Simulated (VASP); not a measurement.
# KBr, self-consistent run: which settings are enough?

KBr, Fm-3m (no. 225), 2 atoms in the cell. HSE06; PAW potentials Br, K_sv (PBE set). VASP 6.6.1.

Wanted: energy within 2 meV/atom; gap on the mesh within 0.03 eV.

POSCAR:
```
KBr
1.0
    0.0000000000      3.3000000000      3.3000000000
    3.3000000000      0.0000000000      3.3000000000
    3.3000000000      3.3000000000      0.0000000000
Br K
1 1
Direct
    0.5000000000      0.5000000000      0.5000000000
    0.0000000000      0.0000000000      0.0000000000
```

## How exact exchange is summed

| How exact exchange is summed | Energy less reference (meV/atom) | Gap on the mesh (eV) |
|---|---|---|
| default | 0.0 | 5.621 |
| NKREDX = 2 | -2.4 | 5.627 |
| NKREDY = 2 | -3.3 | 5.628 |
| NKREDZ = 2 | -9.2 | 5.627 |
| EVENONLY = T | -0.5 | 5.627 |
| ODDONLY = T | 2.0 | 5.615 |
| LMAXFOCK = 2 | 0.6 | 5.620 |
| LMAXFOCK = 6 | 0.0 | 5.621 |

Chosen: EVENONLY = T; it ran faster than the first row here, though the host's load varied.

## The input

INCAR.step1:
```
ALGO = Normal
EDIFF = 1E-5
ENCUT = 450
GGA = PE
ISIF = 2
ISMEAR = 0
LASPH = True
LCHARG = False
LREAL = False
LWAVE = True
NELM = 100
PREC = Accurate
SIGMA = 0.02
```

INCAR.step2:
```
ALGO = Normal
EDIFF = 1E-7
ENCUT = 450
EVENONLY = True
GGA = PE
HFSCREEN = 0.2
ISIF = 2
ISMEAR = 0
ISTART = 1
LASPH = True
LCHARG = False
LHFCALC = True
LREAL = False
LWAVE = False
NELM = 100
PREC = Accurate
PRECFOCK = Fast
SIGMA = 0.02
```

KPOINTS:
```
k-points
0
Gamma
  4 4 4
```

Commands (each step's output is kept before the next begins):
```
cat potpaw_PBE.64/Br/POTCAR potpaw_PBE.64/K_sv/POTCAR > POTCAR
cp INCAR.step1 INCAR
mpirun -np 1 vasp_std > vasp.out
cp INCAR.step2 INCAR
mpirun -np 1 vasp_std > vasp.out
```

The chosen input took VASP 6.6.1 56 s on 1 core (Intel Xeon Platinum 8488C (Sapphire Rapids)), a shared host.

## An input that fails: NKRED = 2 on an odd mesh

VASP's message: internal error in FOCK_FCC: number of k-points incorrect 1 27 2 2 2 If you are not a developer, you should not encounter this problem. Please submit a bug report.

k mesh: 4 × 4 × 4 becomes 3 × 3 × 3.

Changes against the starting input:
```
(all steps)
+ NKRED = 2
(KPOINTS)
-k-points
+Automatic mesh
-  4 4 4
+  3 3 3
+  0 0 0
```
